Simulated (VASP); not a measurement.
EuRh3C: single point with PBE

Crystal: EuRh3C.

```xyz
5
Lattice="4.2231 0.0000 0.0000 0.0000 4.2231 0.0000 0.0000 0.0000 4.2231" Properties=species:S:1:pos:R:3 pbc="T T T"
Eu   -0.0170   -0.0141   -0.0282
Rh    2.0925   -0.0379    2.0885
Rh    2.1059    2.1216   -0.0574
Rh    0.0702    2.1197    2.0534
C     2.1009    2.1172    2.1418
```

The cell comes from a database or a generator and needn't be the stable form of this composition.

The cell isn't the ideal one: atoms moved at random, drawn with an rms of 0.05 Å.

- Program: VASP 6.6.1
- Task: single point
- Functional: PBE
- Potentials or basis: VASP PAW PBE potentials, release 64 (Eu, Rh_pv, C)
- Cutoff: 520 eV
- k mesh: 6 × 6 × 6
- Occupations: fermi-dirac, width 0.05 eV
- Spin: collinear spin, ferromagnetic start
- Starting moments: [7.0, 0.6, 0.6, 0.6, 0.0] μB

```yaml
Pressure: -1.2 GPa
Largest_force: 0.597 eV/Å
Band_gap_on_the_k_mesh: none (metal or under the smearing width)
Net_moment: 6.36 μB per cell
Site_moments: Eu +6.33; Rh -0.10; C +0.01 μB
Valence_electrons_inside_the_program's_atomic_spheres: Eu 14.78; Rh 13.85, 13.86; C 2.28
```

Forces on the atoms (eV/Å):
```
Eu   0.042  0.164 -0.071
Rh   0.170  0.307 -0.140
Rh   0.073 -0.164  0.376
Rh  -0.566 -0.156  0.106
C    0.280 -0.151 -0.271
```

Stress tensor (GPa, compression positive):
```
-1.14  0.22  0.14
 0.22 -1.54 -0.13
 0.14 -0.13 -0.96
```

Levels at points of the mesh, in eV from the Fermi level:
Spin up:
```tsv
k point	band 34	band 35	band 36	band 37	band 38	band 39
(0.00, 0.00, 0.00)	-0.29	-0.29	0.09	0.11	0.13	0.15
(0.50, 0.00, 0.00)	-0.05	-0.04	-0.03	0.08	0.73	0.75
(0.00, 0.50, 0.00)	-0.06	-0.03	-0.03	0.06	0.75	0.79
(0.00, 0.00, 0.50)	-0.05	-0.04	-0.03	0.05	0.75	0.79
(0.50, 0.50, 0.00)	-0.27	-0.20	-0.20	0.23	1.32	1.33
(0.00, 0.50, 0.50)	-0.27	-0.20	-0.20	0.23	1.32	1.33
(0.50, 0.00, 0.50)	-0.27	-0.20	-0.20	0.23	1.31	1.33
(0.50, 0.50, 0.50)	-0.05	-0.04	-0.02	1.72	1.75	1.77
```
Spin down:
```tsv
k point	band 28	band 29	band 30	band 31	band 32	band 33
(0.00, 0.00, 0.00)	-1.28	0.02	0.03	0.05	0.06	4.04
(0.50, 0.00, 0.00)	-1.28	-0.92	0.00	0.69	0.71	3.53
(0.00, 0.50, 0.00)	-1.26	-0.92	-0.01	0.72	0.75	3.55
(0.00, 0.00, 0.50)	-1.27	-0.92	-0.02	0.72	0.76	3.56
(0.50, 0.50, 0.00)	-1.30	-1.11	-0.23	1.23	1.25	1.54
(0.00, 0.50, 0.50)	-1.21	-1.12	-0.23	1.24	1.24	1.79
(0.50, 0.00, 0.50)	-1.26	-1.12	-0.23	1.22	1.25	1.76
(0.50, 0.50, 0.50)	-0.12	-0.11	1.83	1.84	1.86	2.27
```

It took 13 min on 1 thread of Intel(R) Xeon(R) Platinum 8488C (Sapphire Rapids) (shared host), peak memory 0.65 GiB.

Caveat: spin-orbit coupling is left out, which moves the levels of the heavy elements; without U or exact exchange the f levels are misplaced, which can shift volumes. The state reached can hang on the start; a lower one may exist.
